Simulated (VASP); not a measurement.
## A VASP 6.6.1 single-point calculation on TlF

INCAR

```
ISIF = 2
LCHARG = .FALSE.
EDIFF = 1E-7
NSW = 0
NBANDS = 17
LREAL = .FALSE.
ISMEAR = -1
IBRION = -1
LASPH = .TRUE.
LWAVE = .FALSE.
GGA = PE
ENCUT = 200
NELM = 83
PREC = Accurate
SIGMA = 0.02
```

KPOINTS

```
KPOINTS created by Atomic Simulation Environment
0
Gamma
8 8 8
0 0 0
```

POSCAR

```
Tl F
 1.0000000000000000
     0.0000000000000000    2.7563566042000001    2.8861810003000001
     2.7563566042000001    0.0000000000000000    2.8861810003000001
     2.7563566042000001    2.7563566042000001    0.0000000000000000
 Tl  F
   1   1
Cartesian
  0.0000000000000000  0.0000000000000000  0.0000000000000000
  2.7563566042000001  2.7563566042000001  2.8861810003000001
```

The recommended PBE PAW datasets give the neutral cell 20 valence electrons.

Command

```
mpirun -np 1 vasp_std
```

Question: Predict the outcome of this run.

Answer: It converged. Results: gap between bands v and c on the k mesh 2.18 eV; least direct gap on the k mesh 2.18 eV; pressure -139.0 GPa. Band v is the last that the valence electrons fill when counted band by band, and c is the next.

OSZICAR

```
N       E                     dE             d eps       ncg     rms          rms(c)
DAV:   1     0.458768057080E+02    0.45877E+02   -0.67963E+03  2327   0.508E+02
DAV:   2    -0.732604317673E+01   -0.53203E+02   -0.52318E+02  2447   0.158E+02
DAV:   3    -0.813502917721E+01   -0.80899E+00   -0.80763E+00  2402   0.185E+01
DAV:   4    -0.813676394098E+01   -0.17348E-02   -0.17347E-02  2568   0.947E-01
DAV:   5    -0.813677178922E+01   -0.78482E-05   -0.78482E-05  2441   0.600E-02    0.101E+01
DAV:   6    -0.707589225213E+01    0.10609E+01   -0.82068E-01  2068   0.604E+00    0.516E+00
DAV:   7    -0.681269092471E+01    0.26320E+00   -0.19031E-01  2089   0.365E+00    0.147E+00
DAV:   8    -0.681600855433E+01   -0.33176E-02   -0.52751E-02  2072   0.157E+00    0.172E-01
DAV:   9    -0.681671412275E+01   -0.70557E-03   -0.52415E-03  2245   0.609E-01    0.773E-02
DAV:  10    -0.681681996715E+01   -0.10584E-03   -0.50188E-04  2274   0.163E-01    0.374E-02
DAV:  11    -0.681695040023E+01   -0.13043E-03   -0.17599E-04  2067   0.851E-02    0.821E-03
DAV:  12    -0.681694816027E+01    0.22400E-05   -0.13102E-05  2568   0.249E-02    0.527E-03
DAV:  13    -0.681694783534E+01    0.32493E-06   -0.17759E-06  2173   0.108E-02    0.939E-04
DAV:  14    -0.681694800587E+01   -0.17053E-06   -0.21286E-07  2384   0.250E-03    0.160E-04
DAV:  15    -0.681694809886E+01   -0.92991E-07   -0.29811E-09  1172   0.348E-04
   1 F= -.68169481E+01 E0= -.68169481E+01  d E =-.196897E-10
```

These settings aren't sound, so the numbers aren't properties of the crystal.

On sound settings PBE gives a gap of 2.08 eV on its mesh and a pressure of 1.6 GPa for the intended cell.

The VASP run behind this (2 atoms in its input) needed 9 s (wall time) on one MPI rank of Intel Xeon Platinum 8488C. The host was shared with other jobs.
